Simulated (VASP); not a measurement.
# LaTl (Pm-3m) in VASP: single point with PBEsol

Aim: the single point of LaTl with PBEsol.

All numbers are computed with VASP 6.6.1; they aren't measurements. Logs are shortened: lines on timing, memory, paths and dates and some standing lists are left out, and cuts for length are marked.

**1. The cell of the first run**

The structure is cubic, space group Pm-3m (No. 221). Conventional cell: a = 3.936 Å, b = 3.936 Å, c = 3.936 Å, α = 90.00°, β = 90.00°, γ = 90.00°. La (site symmetry m-3m) has 8 Tl at 3.41 Å and 6 La at 3.94 Å within 4.5 Å. Within 4.5 Å of Tl (site symmetry m-3m) lie 8 La at 3.41 Å and 6 Tl at 3.94 Å.

**2. Single point, PBEsol**

INCAR reads:

```
SYSTEM = LaTl
PREC     = Accurate       ! precision mode
ENCUT    = 520            ! plane-wave cutoff, eV
EDIFF    = 1E-6           ! SCF threshold, eV
ISMEAR   = 1              ! smearing method
SIGMA    = 0.02           ! smearing width, eV
LREAL    = .FALSE.        ! projectors in reciprocal space
LASPH    = .TRUE.         ! aspherical terms in the spheres
NELM     = 60             ! most SCF steps
ALGO     = Normal         ! electronic algorithm
ISIF     = 2              ! what is computed and relaxed
LWAVE    = .FALSE.        ! write WAVECAR
LCHARG   = .TRUE.         ! write CHGCAR
GGA      = PS             ! functional
LELF     = .TRUE.         ! ELF
LVHAR    = .TRUE.       
NBANDS   = 19             ! bands
```

KPOINTS reads:

```
Automatic mesh
0
G
  6 6 6
  0 0 0
```

POSCAR reads:

```
LaTl
1.0
    3.9360000000      0.0000000000      0.0000000000
    0.0000000000      3.9360000000      0.0000000000
    0.0000000000      0.0000000000      3.9360000000
La Tl
1 1
Direct
    0.0000000000      0.0000000000      0.0000000000
    0.5000000000      0.5000000000      0.5000000000
```

Potentials or basis: VASP PAW PBE potentials, release 64 (La, Tl_d).

Command:

```sh
$ cat potpaw_PBE.64/La/POTCAR potpaw_PBE.64/Tl_d/POTCAR > POTCAR
$ mpirun -np 1 vasp_std > vasp.out
```

OUTCAR:

```text
SYSTEM = LaTl
   PREC = Accurate
   ENCUT = 520
   EDIFF = 1E-6
   ISMEAR = 1
   LREAL = .FALSE.
   LASPH = .TRUE.
   NELM = 60
   ISIF = 2
   GGA = PS

 ion  position               nearest neighbor table
   1  0.000  0.000  0.000-   2 3.41   2 3.41   2 3.41   2 3.41   2 3.41   2 3.41   2 3.41   2 3.41

   2  0.500  0.500  0.500-   1 3.41   1 3.41   1 3.41   1 3.41   1 3.41   1 3.41   1 3.41   1 3.41

  LATTYP: Found a simple cubic cell.
 ALAT       =     3.9360000000

  Lattice vectors:

 A1 = (   3.9360000000,   0.0000000000,   0.0000000000)
 A2 = (   0.0000000000,   3.9360000000,   0.0000000000)
 A3 = (   0.0000000000,   0.0000000000,   3.9360000000)

Analysis of symmetry for initial positions (statically):
=====================================================================
 Subroutine PRICEL returns:
 Original cell was already a primitive cell.

 Routine SETGRP: Setting up the symmetry group for a
 simple cubic supercell.

 Subroutine GETGRP returns: Found 48 space group operations
 (whereof 48 operations were pure point group operations)
 out of a pool of 48 trial point group operations.

The static configuration has the point symmetry O_h .

Analysis of symmetry for dynamics (positions and initial velocities):
=====================================================================
 Subroutine PRICEL returns:
 Original cell was already a primitive cell.

 Routine SETGRP: Setting up the symmetry group for a
 simple cubic supercell.

 Subroutine GETGRP returns: Found 48 space group operations
 (whereof 48 operations were pure point group operations)
 out of a pool of 48 trial point group operations.

The dynamic configuration has the point symmetry O_h .

 Subroutine INISYM returns: Found 48 space group operations
 (whereof 48 operations are pure point group operations),
 and found     1 'primitive' translations

----------------------------------------------------------------------------------------

                                     Primitive cell

  volume of cell :      60.9769

  direct lattice vectors                    reciprocal lattice vectors
     3.936000000  0.000000000  0.000000000     0.254065041  0.000000000  0.000000000
     0.000000000  3.936000000  0.000000000     0.000000000  0.254065041  0.000000000
     0.000000000  0.000000000  3.936000000     0.000000000  0.000000000  0.254065041

  length of vectors
     3.936000000  3.936000000  3.936000000     0.254065041  0.254065041  0.254065041

  position of ions in fractional coordinates (direct lattice)
     0.000000000  0.000000000  0.000000000
     0.500000000  0.500000000  0.500000000

  ion indices of the primitive-cell ions
   primitive index   ion index
                 1           1
                 2           2

----------------------------------------------------------------------------------------

 KPOINTS: Automatic mesh

Automatic generation of k-mesh.
 Grid dimensions read from file:
 generate k-points for:    6    6    6

 Generating k-lattice:

  Cartesian coordinates                     Fractional coordinates (reciprocal lattice)
     0.042344173  0.000000000  0.000000000     0.166666667  0.000000000  0.000000000
     0.000000000  0.042344173  0.000000000     0.000000000  0.166666667  0.000000000
     0.000000000  0.000000000  0.042344173     0.000000000  0.000000000  0.166666667

  Length of vectors
     0.042344173  0.042344173  0.042344173

  Shift w.r.t. Gamma in fractional coordinates (k-lattice)
     0.000000000  0.000000000  0.000000000

 Subroutine IBZKPT returns following result:
 ===========================================

 Found     20 irreducible k-points:

 Following reciprocal coordinates:
            Coordinates               Weight
  0.000000  0.000000  0.000000      1.000000
  0.166667  0.000000  0.000000      6.000000
  0.333333  0.000000  0.000000      6.000000
  0.500000  0.000000  0.000000      3.000000
  0.166667  0.166667  0.000000     12.000000
  0.333333  0.166667  0.000000     24.000000
[... 12 lines left out ...]
  0.500000  0.500000  0.333333      6.000000
  0.500000  0.500000  0.500000      1.000000
   k-points           NKPTS =     20   k-points in BZ     NKDIM =     20   number of bands    NBANDS=     19
   number of dos      NEDOS =    301   number of ions     NIONS =      2
   total plane-waves  NPLWV =  27000
   dimension x,y,z NGX =    30 NGY =   30 NGZ =   30
   dimension x,y,z NGXF=    60 NGYF=   60 NGZF=   60
   ions per type =               1   1
   NGX,Y,Z   is equivalent  to a cutoff of  12.67, 12.67, 12.67 a.u.
   NGXF,Y,Z  is equivalent  to a cutoff of  25.34, 25.34, 25.34 a.u.
 SYSTEM =  LaTl
   PREC   = accura    normal or accurate (medium, high low for compatibility)
   ISTART =      0    job   : 0-new  1-cont  2-samecut
   ICHARG =      2    charge: 1-file 2-atom 10-const
   ISPIN  =      1    spin polarized calculation?
   LNONCOLLINEAR =      F non collinear calculations
   LSORBIT =      F    spin-orbit coupling
   LASPH  =      T    aspherical Exc in radial PAW
   ENCUT  =  520.0 eV  38.22 Ry    6.18 a.u.   7.32  7.32  7.32*2*pi/ulx,y,z
   NELM   =     60;   NELMIN=  2; NELMDL= -5     # of ELM steps
   EDIFF  = 0.1E-05   stopping-criterion for ELM
   LREAL  =      F    real-space projection
   EDIFFG = 0.1E-04   stopping-criterion for IOM
   NSW    =      0    number of steps for IOM
   IBRION =     -1    ionic relax: 0-MD 1-quasi-New 2-CG
   NFREE  =      0    steps in history (QN), initial steepest desc. (CG)
   ISIF   =      2    stress and relaxation
   ISYM   =      2    0-nonsym 1-usesym 2-fastsym
   POTIM  = 0.5000    time-step for ionic-motion
   TEBEG  =    0.0;   TEEND  =   0.0 temperature during run
   PSTRESS=    0.0 pullay stress
   NELECT =      24.0000    total number of electrons
   NUPDOWN=      -1.0000    fix difference up-down
   EMIN   =  10.00;   EMAX   =-10.00  energy-range for DOS
   EFERMI =   0.00;   METHOD = LEGACY
   ISMEAR =     1;   SIGMA  =   0.02  broadening in eV -4-tet -1-fermi 0-gaus
   EFERMI_NEDOS =   21; number of points for ismear=-14 and -15
   IALGO  =     38    algorithm
   IMIX   =      4    mixing-type and parameters
     AMIX     =   0.40;   BMIX     =  1.00
     AMIX_MAG =   1.60;   BMIX_MAG =  1.00
  volume/ion in A,a.u.               =      30.49       205.75
  Fermi-wavevector in a.u.,A,eV,Ry     =   1.199748  2.267196 19.584172  1.439396
  Thomas-Fermi vector in A             =   2.335603
   LORBIT       =      0    0 simple, 1 ext, 2 COOP (PROOUT), +10 PAW based schemes
   GGA     = PS    functional components
   LHFCALC =     F    Hartree Fock is set to
   AEXX    =    0.0000 exact exchange contribution
   IVDW    =     0    specifies the selected vdW correction
   LEPSILON=     F    determine dielectric tensor
   LRPA    =     F    only Hartree local field effects (RPA)
 non-spin polarized calculation
 Methfessel and Paxton  Order N= 1 SIGMA  =   0.02
  energy-cutoff  :      520.00
  volume of cell :       60.98
 maximum number of plane-waves:      1662
 NGX is ok and might be reduce to    30
   NGX = 15   NGY = 15   NGZ = 15

 number of electron      23.9999999 magnetization

 Free energy of the ion-electron system (eV)
  ---------------------------------------------------
  ext. energy  EPLUGINS =         0.00000000
  ---------------------------------------------------
  free energy    TOTEN  =        -8.88526240 eV

  energy without entropy =       -8.88476264  energy(sigma->0) =       -8.88509581

 E-fermi :   7.8910     XC(G=0): -10.3253

 val. band max:        7.8858052800   @ k =   0.3333   0.1667   0.0000
 cond. band min:       7.9611327455   @ k =   0.1667   0.1667   0.1667
 fundamental gap:      0.0753274655
 Fermi energy:         7.8909624081

 k-point     1 :       0.0000    0.0000    0.0000
  band No.  band energies     occupation
      1     -24.9993      2.00000
      2      -8.4830      2.00000
      3      -8.4830      2.00000
      4      -8.4830      2.00000
      5      -3.4509      2.00000
      6      -3.4509      2.00000
[... 11 lines left out ...]
     18       9.7023      0.00000
     19       9.8964      0.00000

 k-point     2 :       0.1667    0.0000    0.0000
  band No.  band energies     occupation
      1     -24.9893      2.00000
      2      -8.6454      2.00000
      3      -8.4764      2.00000
      4      -8.4764      2.00000
      5      -3.4437      2.00000
      6      -3.3927      2.00000
[... 11 lines left out ...]
     18       9.7210      0.00000
     19       9.8946      0.00000

 k-point     3 :       0.3333    0.0000    0.0000
  band No.  band energies     occupation
      1     -24.9692      2.00000
      2      -8.9477      2.00000
      3      -8.4631      2.00000
      4      -8.4631      2.00000
      5      -3.4293      2.00000
      6      -3.2963      2.00000
[... 11 lines left out ...]
     18       9.7680      0.00000
     19       9.8912      0.00000

 k-point     4 :       0.5000    0.0000    0.0000
  band No.  band energies     occupation
      1     -24.9591      2.00000
      2      -9.0892      2.00000
      3      -8.4565      2.00000
      4      -8.4565      2.00000
      5      -3.4221      2.00000
      6      -3.2931      2.00000
[... 11 lines left out ...]
     18       9.7915      0.00000
     19       9.8904      0.00000

 k-point     5 :       0.1667    0.1667    0.0000
  band No.  band energies     occupation
      1     -24.9795      2.00000
      2      -8.6537      2.00000
      3      -8.6062      2.00000
      4      -8.4665      2.00000
      5      -3.4148      2.00000
      6      -3.3624      2.00000
[... 11 lines left out ...]
     18       9.7497      0.00000
     19       9.8924      0.00000
[... 246 lines left out ...]
      2      -8.8135      2.00000
      3      -8.8123      2.00000
      4      -8.8123      2.00000
      5      -3.3895      2.00000
      6      -3.3092      2.00000
[... 11 lines left out ...]
     18       9.9647      0.00000
     19       9.9647      0.00000

 k-point    18 :       0.5000    0.3333    0.3333
  band No.  band energies     occupation
      1     -24.9037      2.00000
      2      -8.9367      2.00000
      3      -8.8042      2.00000
      4      -8.7904      2.00000
      5      -3.3731      2.00000
      6      -3.3253      2.00000
[... 11 lines left out ...]
     18       9.9334      0.00000
     19       9.9807      0.00000

 k-point    19 :       0.5000    0.5000    0.3333
  band No.  band energies     occupation
      1     -24.8944      2.00000
      2      -8.9216      2.00000
      3      -8.9216      2.00000
      4      -8.7871      2.00000
      5      -3.3186      2.00000
      6      -3.3094      2.00000
[... 11 lines left out ...]
     18       9.9463      0.00000
     19       9.9657      0.00000

 k-point    20 :       0.5000    0.5000    0.5000
  band No.  band energies     occupation
      1     -24.8850      2.00000
      2      -8.9139      2.00000
      3      -8.9139      2.00000
      4      -8.9139      2.00000
      5      -3.2828      2.00000
      6      -3.2828      2.00000
[... 11 lines left out ...]
     18       9.9553      0.00000
     19       9.9558      0.00000

------------------------ aborting loop because EDIFF is reached ----------------------------------------

  FORCE on cell =-STRESS in cart. coord.  units (eV):
  Direction    XX          YY          ZZ          XY          YZ          ZX
  --------------------------------------------------------------------------------------
  -------------------------------------------------------------------------------------
  Total       -0.3217590     -0.3217590     -0.3217590      0.0000000      0.0000000     -0.0000000
  in kB       -8.4542684     -8.4542684     -8.4542684      0.0000000      0.0000000     -0.0000000
  external PRESSURE =      -8.4542684 kB  Pullay stress =       0.0000000 kB

 VOLUME and BASIS-vectors are now :
 -----------------------------------------------------------------------------
  energy-cutoff  :      520.00
  volume of cell :       60.98
      direct lattice vectors                 reciprocal lattice vectors
     3.936000000  0.000000000  0.000000000     0.254065041  0.000000000  0.000000000
     0.000000000  3.936000000  0.000000000     0.000000000  0.254065041  0.000000000
     0.000000000  0.000000000  3.936000000     0.000000000  0.000000000  0.254065041

 POSITION                                       TOTAL-FORCE (eV/Angst)
 -----------------------------------------------------------------------------------
      0.00000      0.00000      0.00000         0.000000      0.000000      0.000000
      1.96800      1.96800      1.96800         0.000000      0.000000      0.000000
 -----------------------------------------------------------------------------------
    total drift:                                0.000000      0.000000      0.000000

  FREE ENERGIE OF THE ION-ELECTRON SYSTEM (eV)
  ---------------------------------------------------
  free  energy   TOTEN  =        -8.8852624015 eV

  energy  without entropy=       -8.8847626368  energy(sigma->0) =       -8.88509581
```

It took 18 s on 1 thread of Intel Xeon Platinum 8559C (Emerald Rapids), shared host; peak memory 0.19 GiB.

What came out:

- Free energy: -8.8853 eV
- Pressure: -0.8 GPa
- Band gap on the k mesh: zero (band 12 reaches 8.13 eV, above the bottom of band 13 at 5.48 eV)

Caveat: the PAW data sets were made with another functional, which shifts forces and pressure a little; spin-orbit coupling is left out, which moves the levels of the heavy elements.
